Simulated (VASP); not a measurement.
Here is a VASP 6.6.1 calculation.

File run.py:

```python
from ase.calculators.vasp import Vasp
from ase.dft.bandgap import bandgap
from ase.io import read

atoms = read('RuN2.cif', primitive_cell=True, subtrans_included=False)
calc = Vasp(
    directory='calc',
    xc='pbesol',
    pp='PBE',
    setups='recommended',
    pp_version='54',
    prec='Accurate',
    encut=520,
    ediff=1e-06,
    ismear=0,
    sigma=0.05,
    lreal=False,
    lasph=True,
    nelm=80,
    algo='Normal',
    isif=2,
    lwave=False,
    lcharg=False,
    kpts=[7, 6, 10],
    gamma=True,
)
atoms.calc = calc

print('energy (eV):', atoms.get_potential_energy())
print('free energy (eV):', atoms.get_potential_energy(force_consistent=True))
print('forces (eV/A):')
print(atoms.get_forces())
print('stress (eV/A^3, Voigt):', atoms.get_stress())
print('Fermi level (eV):', calc.get_fermi_level())
gap, top, bottom = bandgap(calc)
print('band gap (eV):', gap, 'from (spin, k, band)', top, 'to', bottom)
```

The input RuN2.cif:

```cif
data_RuN2
_cell_length_a 4.11322200
_cell_length_b 4.93130100
_cell_length_c 2.71709200
_cell_angle_alpha 90.00000000
_cell_angle_beta 90.00000000
_cell_angle_gamma 90.00000000
_space_group_name_H-M_alt 'Pnnm'
_space_group_name_Hall '-P 2 2n'
_space_group_IT_number 58
loop_
_space_group_symop_operation_xyz
'x,y,z'
'-x,-y,-z'
'-x,-y,z'
'x,y,-z'
'x+1/2,-y+1/2,-z+1/2'
'-x+1/2,y+1/2,z+1/2'
'-x+1/2,y+1/2,-z+1/2'
'x+1/2,-y+1/2,z+1/2'
loop_
_atom_site_label
_atom_site_type_symbol
_atom_site_symmetry_multiplicity
_atom_site_Wyckoff_symbol
_atom_site_fract_x
_atom_site_fract_y
_atom_site_fract_z
_atom_site_occupancy
Ru1 Ru 2 a 0.5000000000 0.5000000000 0.5000000000 1
N1 N 4 g 0.8793930000 0.5911570000 0.0000000000 1
```

Potentials or basis: VASP PAW PBE potentials, release 54 (Ru_pv, N).

The run is started by

```bash
$ python run.py
```

Question: What does it give for the band gap on the k mesh?

Answer: None (metal or under the smearing width).

Question: Predict the largest force.

Answer: 0.244 eV/Å.

Question: What does it give for the pressure?

Answer: -12.6 GPa.

Stress tensor (GPa, compression positive):
```
-12.48   0.00   0.00
  0.00 -13.40   0.00
  0.00   0.00 -12.01
```

Caveat: the PAW data sets were made with another functional, which shifts forces and pressure a little.

The PBEsol single point behind this (6 atoms in its input) took 4.4 min of wall time on one MPI rank of AMD EPYC 7571. The host was shared with other jobs.
